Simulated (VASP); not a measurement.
# Ta2N (P-3m1) in VASP: further runs, part 8 of 9

VASP 6.6.1. The steps go on from the part before.

### Step 86. Equation of state, PBE, 14.03 Å³/atom

The input, INCAR:

```
SYSTEM = Ta2N
ADDGRID  = .FALSE.      
ALGO     = Normal         ! electronic algorithm
EDIFF    = 1E-7           ! SCF threshold, eV
ENCUT    = 280            ! plane-wave cutoff, eV
GGA      = PE             ! functional
ISIF     = 2              ! what is computed and relaxed
ISMEAR   = 0              ! smearing method
LASPH    = .TRUE.         ! aspherical terms in the spheres
LCHARG   = .FALSE.        ! write CHGCAR
LREAL    = .FALSE.        ! projectors in reciprocal space
LWAVE    = .FALSE.        ! write WAVECAR
NELM     = 100            ! most SCF steps
PREC     = Accurate       ! precision mode
SIGMA    = 0.05           ! smearing width, eV
```

The input, KPOINTS:

```
k-points
0
G
  10 10 6
  0 0 0
```

The input, POSCAR:

```
Ta2N
1.0
    3.1436839215      0.0000000000      0.0000000000
   -1.5718419607      2.7225101374      0.0000000000
    0.0000000000      0.0000000000      4.9180603835
Ta N
2 1
Direct
    0.3333333333      0.6666666667      0.2547110000
    0.6666666667      0.3333333333      0.7452890000
    0.0000000000      0.0000000000      0.0000000000
```

Run with:

```console
$ cat potpaw_PBE.64/Ta_pv/POTCAR potpaw_PBE.64/N/POTCAR > POTCAR
$ mpirun -np 1 vasp_std > vasp.out
```

Run time: 25 s. Hardware: 1 thread of AMD EPYC 7R43 (Zen 3), shared host; peak memory 0.1 GiB.

The run converged, but a check on its numbers failed (symmetry, net force, bounds or a known fault of this set-up), so they aren't taken as properties of the crystal.

Caveat: the cutoff lies under the usual one of these potentials, so the numbers hold a large basis-set error.

### Step 87. Equation of state, PBE, 13.21 Å³/atom

Changes to INCAR since step 86:

```diff
@@ -4,3 +4,3 @@
 EDIFF    = 1E-7           ! SCF threshold, eV
-ENCUT    = 280            ! plane-wave cutoff, eV
+ENCUT    = 400            ! plane-wave cutoff, eV
 GGA      = PE             ! functional
```

The input, KPOINTS:

```
k-points
0
G
  9 9 5
  0 0 0
```

The input, POSCAR:

```
Ta2N
1.0
    3.0814163106      0.0000000000      0.0000000000
   -1.5407081553      2.6685848045      0.0000000000
    0.0000000000      0.0000000000      4.8206473235
Ta N
2 1
Direct
    0.3333333333      0.6666666667      0.2547110000
    0.6666666667      0.3333333333      0.7452890000
    0.0000000000      0.0000000000      0.0000000000
```

Potentials or basis: VASP PAW PBE potentials, release 64 (Ta_pv, N).

Run with:

```console
$ cat potpaw_PBE.64/Ta_pv/POTCAR potpaw_PBE.64/N/POTCAR > POTCAR
$ mpirun -np 1 vasp_std > vasp.out
```

Run time: 25 s. Hardware: 1 thread of AMD EPYC 7R43 (Zen 3), shared host; peak memory 0.11 GiB.

These settings aren't checked as converged: the numbers below hold their error.

Results:

- Free energy: -34.3457 eV
- Largest force: 0.264 eV/Å
- Band gap on the k mesh: none (metal or under the smearing width)

Caveat: the cutoff is under 1.25 times the usual one of these potentials, so pressure, stress and relaxed cells hold a basis-set (Pulay) error.

### Step 88. Equation of state, PBE, 14.03 Å³/atom

INCAR is that of step 87.

KPOINTS is that of step 87.

The input, POSCAR:

```
Ta2N
1.0
    3.1436839215      0.0000000000      0.0000000000
   -1.5718419607      2.7225101374      0.0000000000
    0.0000000000      0.0000000000      4.9180603835
Ta N
2 1
Direct
    0.3333333333      0.6666666667      0.2547110000
    0.6666666667      0.3333333333      0.7452890000
    0.0000000000      0.0000000000      0.0000000000
```

Run with:

```console
$ cat potpaw_PBE.64/Ta_pv/POTCAR potpaw_PBE.64/N/POTCAR > POTCAR
$ mpirun -np 1 vasp_std > vasp.out
```

Run time: 59 s. Hardware: 1 thread of AMD EPYC 7R43 (Zen 3), shared host; peak memory 0.13 GiB.

These settings aren't checked as converged: the numbers below hold their error.

Results:

```
Free energy            : -34.3392 eV
Largest force          : 0.087 eV/Å
Band gap on the k mesh : none (metal or under the smearing width)
```

Caveat: the cutoff is under 1.25 times the usual one of these potentials, so pressure, stress and relaxed cells hold a basis-set (Pulay) error.

### Step 89. Equation of state, PBE, 13.21 Å³/atom

Changes to INCAR since step 88:

```diff
@@ -4,3 +4,3 @@
 EDIFF    = 1E-7           ! SCF threshold, eV
-ENCUT    = 400            ! plane-wave cutoff, eV
+ENCUT    = 900            ! plane-wave cutoff, eV
 GGA      = PE             ! functional
```

The input, KPOINTS:

```
k-points
0
G
  6 6 4
  0 0 0
```

The input, POSCAR:

```
Ta2N
1.0
    3.0814163106      0.0000000000      0.0000000000
   -1.5407081553      2.6685848045      0.0000000000
    0.0000000000      0.0000000000      4.8206473235
Ta N
2 1
Direct
    0.3333333333      0.6666666667      0.2547110000
    0.6666666667      0.3333333333      0.7452890000
    0.0000000000      0.0000000000      0.0000000000
```

Run with:

```console
$ cat potpaw_PBE.64/Ta_pv/POTCAR potpaw_PBE.64/N/POTCAR > POTCAR
$ mpirun -np 1 vasp_std > vasp.out
```

Run time: 46 s. Hardware: 1 thread of AMD EPYC 7R43 (Zen 3), shared host; peak memory 0.18 GiB.

These settings aren't checked as converged: the numbers below hold their error.

Results:

| Property | Result |
| --- | --- |
| Free energy | -34.3539 eV |
| Pressure | 8.4 GPa |
| Largest force | 0.084 eV/Å |
| Band gap on the k mesh | none (metal or under the smearing width) |

Caveat: the k mesh is coarse (spacing up to 0.39 Å⁻¹), so the values aren't converged.

### Step 90. Equation of state, PBE, 14.03 Å³/atom

INCAR is that of step 89.

KPOINTS is that of step 89.

The input, POSCAR:

```
Ta2N
1.0
    3.1436839215      0.0000000000      0.0000000000
   -1.5718419607      2.7225101374      0.0000000000
    0.0000000000      0.0000000000      4.9180603835
Ta N
2 1
Direct
    0.3333333333      0.6666666667      0.2547110000
    0.6666666667      0.3333333333      0.7452890000
    0.0000000000      0.0000000000      0.0000000000
```

Potentials or basis: VASP PAW PBE potentials, release 64 (Ta_pv, N).

Run with:

```console
$ cat potpaw_PBE.64/Ta_pv/POTCAR potpaw_PBE.64/N/POTCAR > POTCAR
$ mpirun -np 1 vasp_std > vasp.out
```

Run time: 56 s. Hardware: 1 thread of AMD EPYC 7R43 (Zen 3), shared host; peak memory 0.19 GiB.

These settings aren't checked as converged: the numbers below hold their error.

Results:

| Item | Value |
| --- | --- |
| Free energy | -34.3473 eV |
| Pressure | -8.4 GPa |
| Largest force | 0.408 eV/Å |
| Band gap on the k mesh | none (metal or under the smearing width) |

Caveat: the k mesh is coarse (spacing up to 0.38 Å⁻¹), so the values aren't converged.

### Step 91. Equation of state, PBE, 13.21 Å³/atom

Changes to INCAR since step 90:

```diff
@@ -4,3 +4,3 @@
 EDIFF    = 1E-7           ! SCF threshold, eV
-ENCUT    = 900            ! plane-wave cutoff, eV
+ENCUT    = 460            ! plane-wave cutoff, eV
 GGA      = PE             ! functional
```

The input, KPOINTS:

```
k-points
0
G
  9 9 5
  0 0 0
```

The input, POSCAR:

```
Ta2N
1.0
    3.0814163106      0.0000000000      0.0000000000
   -1.5407081553      2.6685848045      0.0000000000
    0.0000000000      0.0000000000      4.8206473235
Ta N
2 1
Direct
    0.3333333333      0.6666666667      0.2547110000
    0.6666666667      0.3333333333      0.7452890000
    0.0000000000      0.0000000000      0.0000000000
```

Run with:

```console
$ cat potpaw_PBE.64/Ta_pv/POTCAR potpaw_PBE.64/N/POTCAR > POTCAR
$ mpirun -np 1 vasp_std > vasp.out
```

It took 28 s on 1 thread of AMD EPYC 7R43 (Zen 3), shared host; peak memory 0.13 GiB.

The run converged, but some of its settings lie outside the range that counts as converged, so its numbers aren't taken as properties of the crystal.

What came out:

```yaml
Free_energy: -34.3467 eV
Pressure: 7.9 GPa
Largest_force: 0.256 eV/Å
Band_gap_on_the_k_mesh: none (metal or under the smearing width)
```

Caveat: the cutoff is under 1.25 times the usual one of these potentials, so pressure, stress and relaxed cells hold a basis-set (Pulay) error.

### Step 92. Equation of state, PBE, 14.03 Å³/atom

INCAR is that of step 91.

KPOINTS is that of step 91.

The input, POSCAR:

```
Ta2N
1.0
    3.1436839215      0.0000000000      0.0000000000
   -1.5718419607      2.7225101374      0.0000000000
    0.0000000000      0.0000000000      4.9180603835
Ta N
2 1
Direct
    0.3333333333      0.6666666667      0.2547110000
    0.6666666667      0.3333333333      0.7452890000
    0.0000000000      0.0000000000      0.0000000000
```

Run with:

```console
$ cat potpaw_PBE.64/Ta_pv/POTCAR potpaw_PBE.64/N/POTCAR > POTCAR
$ mpirun -np 1 vasp_std > vasp.out
```

Wall time 27 s (1 thread of AMD EPYC 7R43 (Zen 3), shared host); peak memory 0.13 GiB.

These settings aren't checked as converged: the numbers below hold their error.

What came out:

```
Free energy            : -34.3390 eV
Pressure               : -8.8 GPa
Largest force          : 0.092 eV/Å
Band gap on the k mesh : none (metal or under the smearing width)
```

Caveat: the cutoff is under 1.25 times the usual one of these potentials, so pressure, stress and relaxed cells hold a basis-set (Pulay) error.

### Step 93. Equation of state, PBE, 13.21 Å³/atom

Changes to INCAR since step 92:

```diff
@@ -4,3 +4,3 @@
 EDIFF    = 1E-7           ! SCF threshold, eV
-ENCUT    = 460            ! plane-wave cutoff, eV
+ENCUT    = 400            ! plane-wave cutoff, eV
 GGA      = PE             ! functional
```

The input, KPOINTS:

```
k-points
0
G
  10 10 6
  0 0 0
```

The input, POSCAR:

```
Ta2N
1.0
    3.0814163106      0.0000000000      0.0000000000
   -1.5407081553      2.6685848045      0.0000000000
    0.0000000000      0.0000000000      4.8206473235
Ta N
2 1
Direct
    0.3333333333      0.6666666667      0.2547110000
    0.6666666667      0.3333333333      0.7452890000
    0.0000000000      0.0000000000      0.0000000000
```

Potentials or basis: VASP PAW PBE potentials, release 64 (Ta_pv, N).

Run with:

```console
$ cat potpaw_PBE.64/Ta_pv/POTCAR potpaw_PBE.64/N/POTCAR > POTCAR
$ mpirun -np 1 vasp_std > vasp.out
```

Run time: 24 s. Hardware: 1 thread of AMD EPYC 7R43 (Zen 3), shared host; peak memory 0.12 GiB.

These settings aren't checked as converged: the numbers below hold their error.

Results:

```yaml
Free_energy: -34.3502 eV
Largest_force: 0.231 eV/Å
Band_gap_on_the_k_mesh: none (metal or under the smearing width)
```

Caveat: the cutoff is under 1.25 times the usual one of these potentials, so pressure, stress and relaxed cells hold a basis-set (Pulay) error.

### Step 94. Equation of state, PBE, 14.03 Å³/atom

INCAR is that of step 93.

KPOINTS is that of step 93.

The input, POSCAR:

```
Ta2N
1.0
    3.1436839215      0.0000000000      0.0000000000
   -1.5718419607      2.7225101374      0.0000000000
    0.0000000000      0.0000000000      4.9180603835
Ta N
2 1
Direct
    0.3333333333      0.6666666667      0.2547110000
    0.6666666667      0.3333333333      0.7452890000
    0.0000000000      0.0000000000      0.0000000000
```

Run with:

```console
$ cat potpaw_PBE.64/Ta_pv/POTCAR potpaw_PBE.64/N/POTCAR > POTCAR
$ mpirun -np 1 vasp_std > vasp.out
```

Run time: 35 s. Hardware: 1 thread of AMD EPYC 7R43 (Zen 3), shared host; peak memory 0.13 GiB.

These settings aren't checked as converged: the numbers below hold their error.

What came out:

| Item | Value |
| --- | --- |
| Free energy | -34.3438 eV |
| Largest force | 0.098 eV/Å |
| Band gap on the k mesh | none (metal or under the smearing width) |

Caveat: the cutoff is under 1.25 times the usual one of these potentials, so pressure, stress and relaxed cells hold a basis-set (Pulay) error.

### Step 95. Equation of state, PBE, 13.21 Å³/atom

Changes to INCAR since step 94:

```diff
@@ -4,3 +4,3 @@
 EDIFF    = 1E-7           ! SCF threshold, eV
-ENCUT    = 400            ! plane-wave cutoff, eV
+ENCUT    = 460            ! plane-wave cutoff, eV
 GGA      = PE             ! functional
```

KPOINTS is that of step 94.

The input, POSCAR:

```
Ta2N
1.0
    3.0814163106      0.0000000000      0.0000000000
   -1.5407081553      2.6685848045      0.0000000000
    0.0000000000      0.0000000000      4.8206473235
Ta N
2 1
Direct
    0.3333333333      0.6666666667      0.2547110000
    0.6666666667      0.3333333333      0.7452890000
    0.0000000000      0.0000000000      0.0000000000
```

Run with:

```console
$ cat potpaw_PBE.64/Ta_pv/POTCAR potpaw_PBE.64/N/POTCAR > POTCAR
$ mpirun -np 1 vasp_std > vasp.out
```

Wall time 50 s (1 thread of AMD EPYC 7R43 (Zen 3), shared host); peak memory 0.14 GiB.

The run converged, but some of its settings lie outside the range that counts as converged, so its numbers aren't taken as properties of the crystal.

Results:

```yaml
Free_energy: -34.3516 eV
Pressure: 7.9 GPa
Largest_force: 0.225 eV/Å
Band_gap_on_the_k_mesh: none (metal or under the smearing width)
```

Caveat: the cutoff is under 1.25 times the usual one of these potentials, so pressure, stress and relaxed cells hold a basis-set (Pulay) error.

### Step 96. Equation of state, PBE, 14.03 Å³/atom

INCAR is that of step 95.

KPOINTS is that of step 95.

The input, POSCAR:

```
Ta2N
1.0
    3.1436839215      0.0000000000      0.0000000000
   -1.5718419607      2.7225101374      0.0000000000
    0.0000000000      0.0000000000      4.9180603835
Ta N
2 1
Direct
    0.3333333333      0.6666666667      0.2547110000
    0.6666666667      0.3333333333      0.7452890000
    0.0000000000      0.0000000000      0.0000000000
```

Potentials or basis: VASP PAW PBE potentials, release 64 (Ta_pv, N).

Run with:

```console
$ cat potpaw_PBE.64/Ta_pv/POTCAR potpaw_PBE.64/N/POTCAR > POTCAR
$ mpirun -np 1 vasp_std > vasp.out
```

It took 60 s on 1 thread of AMD EPYC 7R43 (Zen 3), shared host; peak memory 0.14 GiB.

The run converged, but some of its settings lie outside the range that counts as converged, so its numbers aren't taken as properties of the crystal.

What came out:

- Free energy: -34.3434 eV
- Pressure: -8.9 GPa
- Largest force: 0.103 eV/Å
- Band gap on the k mesh: none (metal or under the smearing width)

Caveat: the cutoff is under 1.25 times the usual one of these potentials, so pressure, stress and relaxed cells hold a basis-set (Pulay) error.

### Step 97. Equation of state, PBE, 13.21 Å³/atom

Changes to INCAR since step 96:

```diff
@@ -7,3 +7,3 @@
 ISIF     = 2              ! what is computed and relaxed
-ISMEAR   = 0              ! smearing method
+ISMEAR   = -5             ! smearing method
 LASPH    = .TRUE.         ! aspherical terms in the spheres
```

KPOINTS is that of step 96.

The input, POSCAR:

```
Ta2N
1.0
    3.0814163106      0.0000000000      0.0000000000
   -1.5407081553      2.6685848045      0.0000000000
    0.0000000000      0.0000000000      4.8206473235
Ta N
2 1
Direct
    0.3333333333      0.6666666667      0.2547110000
    0.6666666667      0.3333333333      0.7452890000
    0.0000000000      0.0000000000      0.0000000000
```

Run with:

```console
$ cat potpaw_PBE.64/Ta_pv/POTCAR potpaw_PBE.64/N/POTCAR > POTCAR
$ mpirun -np 1 vasp_std > vasp.out
```

It took 64 s on 1 thread of AMD EPYC 7R43 (Zen 3), shared host; peak memory 0.14 GiB.

The run converged, but some of its settings lie outside the range that counts as converged, so its numbers aren't taken as properties of the crystal.

What came out:

```yaml
Free_energy: -34.3560 eV
Pressure: 7.8 GPa
Largest_force: 0.215 eV/Å
Band_gap_on_the_k_mesh: none (metal or under the smearing width)
```

Caveat: the cutoff is under 1.25 times the usual one of these potentials, so pressure, stress and relaxed cells hold a basis-set (Pulay) error; tetrahedron occupations give inexact forces and stress in metals.

### Step 98. Equation of state, PBE, 14.03 Å³/atom

INCAR is that of step 97.

KPOINTS is that of step 97.

The input, POSCAR:

```
Ta2N
1.0
    3.1436839215      0.0000000000      0.0000000000
   -1.5718419607      2.7225101374      0.0000000000
    0.0000000000      0.0000000000      4.9180603835
Ta N
2 1
Direct
    0.3333333333      0.6666666667      0.2547110000
    0.6666666667      0.3333333333      0.7452890000
    0.0000000000      0.0000000000      0.0000000000
```

Run with:

```console
$ cat potpaw_PBE.64/Ta_pv/POTCAR potpaw_PBE.64/N/POTCAR > POTCAR
$ mpirun -np 1 vasp_std > vasp.out
```

Run time: 1.8 min. Hardware: 1 thread of AMD EPYC 7R43 (Zen 3), shared host; peak memory 0.14 GiB.

The run converged, but some of its settings lie outside the range that counts as converged, so its numbers aren't taken as properties of the crystal.

Results:

```yaml
Free_energy: -34.3471 eV
Pressure: -8.9 GPa
Largest_force: 0.121 eV/Å
Band_gap_on_the_k_mesh: none (metal or under the smearing width)
```

Caveat: the cutoff is under 1.25 times the usual one of these potentials, so pressure, stress and relaxed cells hold a basis-set (Pulay) error; tetrahedron occupations give inexact forces and stress in metals.

### Step 99. Equation of state, PBE, 13.21 Å³/atom

The input, INCAR:

```
SYSTEM = Ta2N
ADDGRID  = .FALSE.      
ALGO     = Normal         ! electronic algorithm
EDIFF    = 1E-7           ! SCF threshold, eV
ENCUT    = 520            ! plane-wave cutoff, eV
GGA      = PE             ! functional
ISIF     = 2              ! what is computed and relaxed
ISMEAR   = 0              ! smearing method
LASPH    = .TRUE.         ! aspherical terms in the spheres
LCHARG   = .FALSE.        ! write CHGCAR
LREAL    = .FALSE.        ! projectors in reciprocal space
LWAVE    = .FALSE.        ! write WAVECAR
NELM     = 100            ! most SCF steps
PREC     = Low            ! precision mode
SIGMA    = 0.05           ! smearing width, eV
```

KPOINTS is that of step 98.

The input, POSCAR:

```
Ta2N
1.0
    3.0814163106      0.0000000000      0.0000000000
   -1.5407081553      2.6685848045      0.0000000000
    0.0000000000      0.0000000000      4.8206473235
Ta N
2 1
Direct
    0.3333333333      0.6666666667      0.2547110000
    0.6666666667      0.3333333333      0.7452890000
    0.0000000000      0.0000000000      0.0000000000
```

Potentials or basis: VASP PAW PBE potentials, release 64 (Ta_pv, N).

Run with:

```console
$ cat potpaw_PBE.64/Ta_pv/POTCAR potpaw_PBE.64/N/POTCAR > POTCAR
$ mpirun -np 1 vasp_std > vasp.out
```

Wall time 34 s (1 thread of AMD EPYC 7R43 (Zen 3), shared host); peak memory 0.11 GiB.

These settings aren't checked as converged: the numbers below hold their error.

What came out:

| Quantity | Value |
| --- | --- |
| Free energy | -34.3500 eV |
| Pressure | 8.2 GPa |
| Largest force | 0.226 eV/Å |
| Band gap on the k mesh | none (metal or under the smearing width) |

### Step 100. Equation of state, PBE, 14.03 Å³/atom

INCAR is that of step 99.

KPOINTS is that of step 99.

The input, POSCAR:

```
Ta2N
1.0
    3.1436839215      0.0000000000      0.0000000000
   -1.5718419607      2.7225101374      0.0000000000
    0.0000000000      0.0000000000      4.9180603835
Ta N
2 1
Direct
    0.3333333333      0.6666666667      0.2547110000
    0.6666666667      0.3333333333      0.7452890000
    0.0000000000      0.0000000000      0.0000000000
```

Run with:

```console
$ cat potpaw_PBE.64/Ta_pv/POTCAR potpaw_PBE.64/N/POTCAR > POTCAR
$ mpirun -np 1 vasp_std > vasp.out
```

Run time: 39 s. Hardware: 1 thread of AMD EPYC 7R43 (Zen 3), shared host; peak memory 0.11 GiB.

The run converged, but some of its settings lie outside the range that counts as converged, so its numbers aren't taken as properties of the crystal.

Results:

- Free energy: -34.3420 eV
- Pressure: -8.6 GPa
- Largest force: 0.102 eV/Å
- Band gap on the k mesh: none (metal or under the smearing width)

(Continued in part 9 of 9.)
